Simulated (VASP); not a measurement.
# LuSb (Fm-3m) in VASP: a series of runs, part 2 of 2

VASP 6.6.1. Earlier steps stand in the parts before.

## (3) Single point, PBEsol

This run uses another cell than the first one, of 28.08 Å³/atom.

Contents of INCAR:

```
  ALGO = Normal
  EDIFF = 1E-7
  ENCUT = 520
  GGA = PS
  ISIF = 2
  ISMEAR = 0
  LASPH = True
  LCHARG = False
  LREAL = False
  LWAVE = False
  NBANDS = 22
  NELM = 60
  PREC = Accurate
  SIGMA = 0.15
```

Contents of KPOINTS:

```
k-points
0
Gamma
  8 8 8
```

Contents of POSCAR:

```
LuSb
1.0
    0.0000000000      3.0393310000      3.0393310000
    3.0393310000      0.0000000000      3.0393310000
    3.0393310000      3.0393310000      0.0000000000
Lu Sb
1 1
Direct
    0.0000000000      0.0000000000      0.0000000000
    0.5000000000      0.5000000000      0.5000000000
```

Potentials or basis: VASP PAW PBE potentials, release 64 (Lu, Sb).

Started as:

```
cat potpaw_PBE.64/Lu/POTCAR potpaw_PBE.64/Sb/POTCAR > POTCAR
mpirun -np 1 vasp_std > vasp.out
```

OUTCAR:

```text
EDIFF = 1E-7
   ENCUT = 520
   GGA = PS
   ISIF = 2
   ISMEAR = 0
   LASPH = True
   LREAL = False
   NELM = 60
   PREC = Accurate

 ion  position               nearest neighbor table
   1  0.000  0.000  0.000-   2 3.04   2 3.04   2 3.04   2 3.04   2 3.04   2 3.04
   2  0.500  0.500  0.500-   1 3.04   1 3.04   1 3.04   1 3.04   1 3.04   1 3.04

  LATTYP: Found a face centered cubic cell.
 ALAT       =     6.0786620000

  Lattice vectors:

 A1 = (   0.0000000000,   3.0393310000,   3.0393310000)
 A2 = (   3.0393310000,   0.0000000000,   3.0393310000)
 A3 = (   3.0393310000,   3.0393310000,   0.0000000000)

Analysis of symmetry for initial positions (statically):
=====================================================================
 Subroutine PRICEL returns:
 Original cell was already a primitive cell.

 Routine SETGRP: Setting up the symmetry group for a
 face centered cubic supercell.

 Subroutine GETGRP returns: Found 48 space group operations
 (whereof 48 operations were pure point group operations)
 out of a pool of 48 trial point group operations.

The static configuration has the point symmetry O_h .

Analysis of symmetry for dynamics (positions and initial velocities):
=====================================================================
 Subroutine PRICEL returns:
 Original cell was already a primitive cell.

 Routine SETGRP: Setting up the symmetry group for a
 face centered cubic supercell.

 Subroutine GETGRP returns: Found 48 space group operations
 (whereof 48 operations were pure point group operations)
 out of a pool of 48 trial point group operations.

The dynamic configuration has the point symmetry O_h .

 Subroutine INISYM returns: Found 48 space group operations
 (whereof 48 operations are pure point group operations),
 and found     1 'primitive' translations

----------------------------------------------------------------------------------------

                                     Primitive cell

  volume of cell :      56.1518

  direct lattice vectors                    reciprocal lattice vectors
     0.000000000  3.039331000  3.039331000    -0.164509887  0.164509887  0.164509887
     3.039331000  0.000000000  3.039331000     0.164509887 -0.164509887  0.164509887
     3.039331000  3.039331000  0.000000000     0.164509887  0.164509887 -0.164509887

  length of vectors
     4.298263121  4.298263121  4.298263121     0.284939483  0.284939483  0.284939483

  position of ions in fractional coordinates (direct lattice)
     0.000000000  0.000000000  0.000000000
     0.500000000  0.500000000  0.500000000

  ion indices of the primitive-cell ions
   primitive index   ion index
                 1           1
                 2           2

----------------------------------------------------------------------------------------

 KPOINTS: k-points

Automatic generation of k-mesh.
 Grid dimensions read from file:
 generate k-points for:    8    8    8

 Generating k-lattice:

  Cartesian coordinates                     Fractional coordinates (reciprocal lattice)
    -0.020563736  0.020563736  0.020563736     0.125000000  0.000000000  0.000000000
     0.020563736 -0.020563736  0.020563736     0.000000000  0.125000000  0.000000000
     0.020563736  0.020563736 -0.020563736     0.000000000  0.000000000  0.125000000

  Length of vectors
     0.035617435  0.035617435  0.035617435

  Shift w.r.t. Gamma in fractional coordinates (k-lattice)
     0.000000000  0.000000000  0.000000000

 Subroutine IBZKPT returns following result:
 ===========================================

 Found     29 irreducible k-points:

 Following reciprocal coordinates:
            Coordinates               Weight
  0.000000  0.000000  0.000000      1.000000
  0.125000  0.000000  0.000000      8.000000
  0.250000  0.000000  0.000000      8.000000
  0.375000  0.000000  0.000000      8.000000
  0.500000  0.000000  0.000000      4.000000
  0.125000  0.125000  0.000000      6.000000
[... 16 lines left out ...]
  0.500000  0.250000  0.125000     48.000000
 -0.375000  0.250000  0.125000     24.000000
 [... further k-points ...]
   k-points           NKPTS =     29   k-points in BZ     NKDIM =     29   number of bands    NBANDS=     22
   number of dos      NEDOS =    301   number of ions     NIONS =      2
   total plane-waves  NPLWV =  32768
   dimension x,y,z NGX =    32 NGY =   32 NGZ =   32
   dimension x,y,z NGXF=    64 NGYF=   64 NGZF=   64
   ions per type =               1   1
   NGX,Y,Z   is equivalent  to a cutoff of  12.38, 12.38, 12.38 a.u.
   NGXF,Y,Z  is equivalent  to a cutoff of  24.75, 24.75, 24.75 a.u.
 SYSTEM =  unknown system
   PREC   = accura    normal or accurate (medium, high low for compatibility)
   ISTART =      0    job   : 0-new  1-cont  2-samecut
   ICHARG =      2    charge: 1-file 2-atom 10-const
   ISPIN  =      1    spin polarized calculation?
   LNONCOLLINEAR =      F non collinear calculations
   LSORBIT =      F    spin-orbit coupling
   LASPH  =      T    aspherical Exc in radial PAW
   ENCUT  =  520.0 eV  38.22 Ry    6.18 a.u.   7.99  7.99  7.99*2*pi/ulx,y,z
   NELM   =     60;   NELMIN=  2; NELMDL= -5     # of ELM steps
   EDIFF  = 0.1E-06   stopping-criterion for ELM
   LREAL  =      F    real-space projection
   EDIFFG = 0.1E-05   stopping-criterion for IOM
   NSW    =      0    number of steps for IOM
   IBRION =     -1    ionic relax: 0-MD 1-quasi-New 2-CG
   NFREE  =      0    steps in history (QN), initial steepest desc. (CG)
   ISIF   =      2    stress and relaxation
   ISYM   =      2    0-nonsym 1-usesym 2-fastsym
   POTIM  = 0.5000    time-step for ionic-motion
   TEBEG  =    0.0;   TEEND  =   0.0 temperature during run
   PSTRESS=    0.0 pullay stress
   NELECT =      30.0000    total number of electrons
   NUPDOWN=      -1.0000    fix difference up-down
   EMIN   =  10.00;   EMAX   =-10.00  energy-range for DOS
   EFERMI =   0.00;   METHOD = LEGACY
   ISMEAR =     0;   SIGMA  =   0.15  broadening in eV -4-tet -1-fermi 0-gaus
   EFERMI_NEDOS =   21; number of points for ismear=-14 and -15
   IALGO  =     38    algorithm
   IMIX   =      4    mixing-type and parameters
     AMIX     =   0.40;   BMIX     =  1.00
     AMIX_MAG =   1.60;   BMIX_MAG =  1.00
  volume/ion in A,a.u.               =      28.08       189.47
  Fermi-wavevector in a.u.,A,eV,Ry     =   1.328395  2.510303 24.009295  1.764633
  Thomas-Fermi vector in A             =   2.457636
   LORBIT       =      0    0 simple, 1 ext, 2 COOP (PROOUT), +10 PAW based schemes
   GGA     = PS    functional components
   LHFCALC =     F    Hartree Fock is set to
   AEXX    =    0.0000 exact exchange contribution
   IVDW    =     0    specifies the selected vdW correction
   LEPSILON=     F    determine dielectric tensor
   LRPA    =     F    only Hartree local field effects (RPA)
 non-spin polarized calculation
 Gauss-broadening in eV      SIGMA  =   0.15
  energy-cutoff  :      520.00
  volume of cell :       56.15
 maximum number of plane-waves:      1540
   NGX = 15   NGY = 15   NGZ = 15

 number of electron      30.0000010 magnetization

 Free energy of the ion-electron system (eV)
  ---------------------------------------------------
  ext. energy  EPLUGINS =         0.00000000
  ---------------------------------------------------
  free energy    TOTEN  =       -11.53396021 eV

  energy without entropy =      -11.52908057  energy(sigma->0) =      -11.53152039

 E-fermi :   4.8019     XC(G=0): -10.4152

 val. band max:        4.7679560073   @ k =   0.1250   0.1250   0.0000
 cond. band min:       4.9641731672   @ k =   0.2500   0.2500   0.0000
 fundamental gap:      0.1962171599
 Fermi energy:         4.8019228458

 k-point     1 :       0.0000    0.0000    0.0000
  band No.  band energies     occupation
      1     -51.7996      2.00000
      2     -22.4406      2.00000
      3     -22.4406      2.00000
      4     -22.4406      2.00000
      5      -5.6011      2.00000
      6      -0.5067      2.00000
[... 14 lines left out ...]
     21       8.3479      0.00000
     22      11.4980      0.00000

 k-point     2 :       0.1250    0.0000    0.0000
  band No.  band energies     occupation
      1     -51.7995      2.00000
      2     -22.4496      2.00000
      3     -22.4411      2.00000
      4     -22.4411      2.00000
      5      -5.4202      2.00000
      6      -0.5082      2.00000
[... 14 lines left out ...]
     21       9.5428      0.00000
     22      12.0179      0.00000
[... 523 lines left out ...]
     21      10.9176      0.00000
     22      12.5153      0.00000

 k-point    24 :      -0.3750    0.2500    0.1250
  band No.  band energies     occupation
      1     -51.7982      2.00000
      2     -22.4917      2.00000
      3     -22.4601      2.00000
      4     -22.4494      2.00000
      5      -3.8655      2.00000
      6      -0.4943      2.00000
[... 14 lines left out ...]
     21      10.4865      0.00000
     22      13.2340      0.00000

 [... further k-points ...]
[... 5 lines left out ...]
  --------------------------------------------------------------------------------------
  -------------------------------------------------------------------------------------
  Total       -0.8008330     -0.8008330     -0.8008330      0.0000000     -0.0000000      0.0000000
  in kB      -22.8501224    -22.8501224    -22.8501224      0.0000000     -0.0000000      0.0000000
  external PRESSURE =     -22.8501224 kB  Pullay stress =       0.0000000 kB

 VOLUME and BASIS-vectors are now :
 -----------------------------------------------------------------------------
  energy-cutoff  :      520.00
  volume of cell :       56.15
      direct lattice vectors                 reciprocal lattice vectors
     0.000000000  3.039331000  3.039331000    -0.164509887  0.164509887  0.164509887
     3.039331000  0.000000000  3.039331000     0.164509887 -0.164509887  0.164509887
     3.039331000  3.039331000  0.000000000     0.164509887  0.164509887 -0.164509887

 POSITION                                       TOTAL-FORCE (eV/Angst)
 -----------------------------------------------------------------------------------
      0.00000      0.00000      0.00000         0.000000     -0.000000     -0.000000
      3.03933      3.03933      3.03933         0.000000      0.000000      0.000000
 -----------------------------------------------------------------------------------
    total drift:                                0.000000     -0.000000     -0.000000

  FREE ENERGIE OF THE ION-ELECTRON SYSTEM (eV)
  ---------------------------------------------------
  free  energy   TOTEN  =       -11.5339602094 eV

  energy  without entropy=      -11.5290805731  energy(sigma->0) =      -11.53152039
```

OSZICAR:

```text
N       E                     dE             d eps       ncg     rms          rms(c)
DAV:   1     0.135157466521E+03    0.13516E+03   -0.11842E+04  1760   0.405E+03
DAV:   2    -0.331010769395E+00   -0.13549E+03   -0.12906E+03  1478   0.461E+02
DAV:   3    -0.113192557027E+02   -0.10988E+02   -0.10854E+02  1486   0.829E+01
DAV:   4    -0.118042383032E+02   -0.48498E+00   -0.48296E+00  1862   0.154E+01
DAV:   5    -0.118164690082E+02   -0.12231E-01   -0.12228E-01  1666   0.235E+00    0.598E+00
DAV:   6    -0.115703214363E+02    0.24615E+00   -0.51948E-01  2038   0.185E+01    0.322E+00
DAV:   7    -0.115357666552E+02    0.34555E-01   -0.18205E-01  2018   0.296E+00    0.102E+00
DAV:   8    -0.115338022485E+02    0.19644E-02   -0.23012E-02  1884   0.178E+00    0.194E-01
DAV:   9    -0.115338826416E+02   -0.80393E-04   -0.10980E-03  1964   0.428E-01    0.865E-02
DAV:  10    -0.115339746783E+02   -0.92037E-04   -0.27648E-04  1808   0.153E-01    0.291E-02
DAV:  11    -0.115339611350E+02    0.13543E-04   -0.68015E-05  1826   0.648E-02    0.582E-03
DAV:  12    -0.115339605203E+02    0.61479E-06   -0.41257E-06  1838   0.162E-02    0.466E-03
DAV:  13    -0.115339603225E+02    0.19771E-06   -0.47246E-07  1742   0.458E-03    0.987E-04
DAV:  14    -0.115339601856E+02    0.13695E-06   -0.39580E-08  1034   0.193E-03    0.627E-04
DAV:  15    -0.115339602094E+02   -0.23820E-07   -0.13728E-08   896   0.160E-03
   1 F= -.11533960E+02 E0= -.11531520E+02  d E =-.487964E-02
```

Run time: 1.7 min. Hardware: 1 thread of Intel Xeon 8259CL, shared host; peak memory 0.21 GiB.

What came out:

```
Free energy            : -11.5340 eV
Pressure               : -2.3 GPa
Band gap on the k mesh : zero (bands 15 and 16 overlap by 1.36 eV)
```

Caveat: the PAW data sets were made with another functional, which shifts forces and pressure a little; spin-orbit coupling is left out, which moves the levels of the heavy elements.

The gap in the log of VASP goes by the Fermi energy; the results here count the filled bands.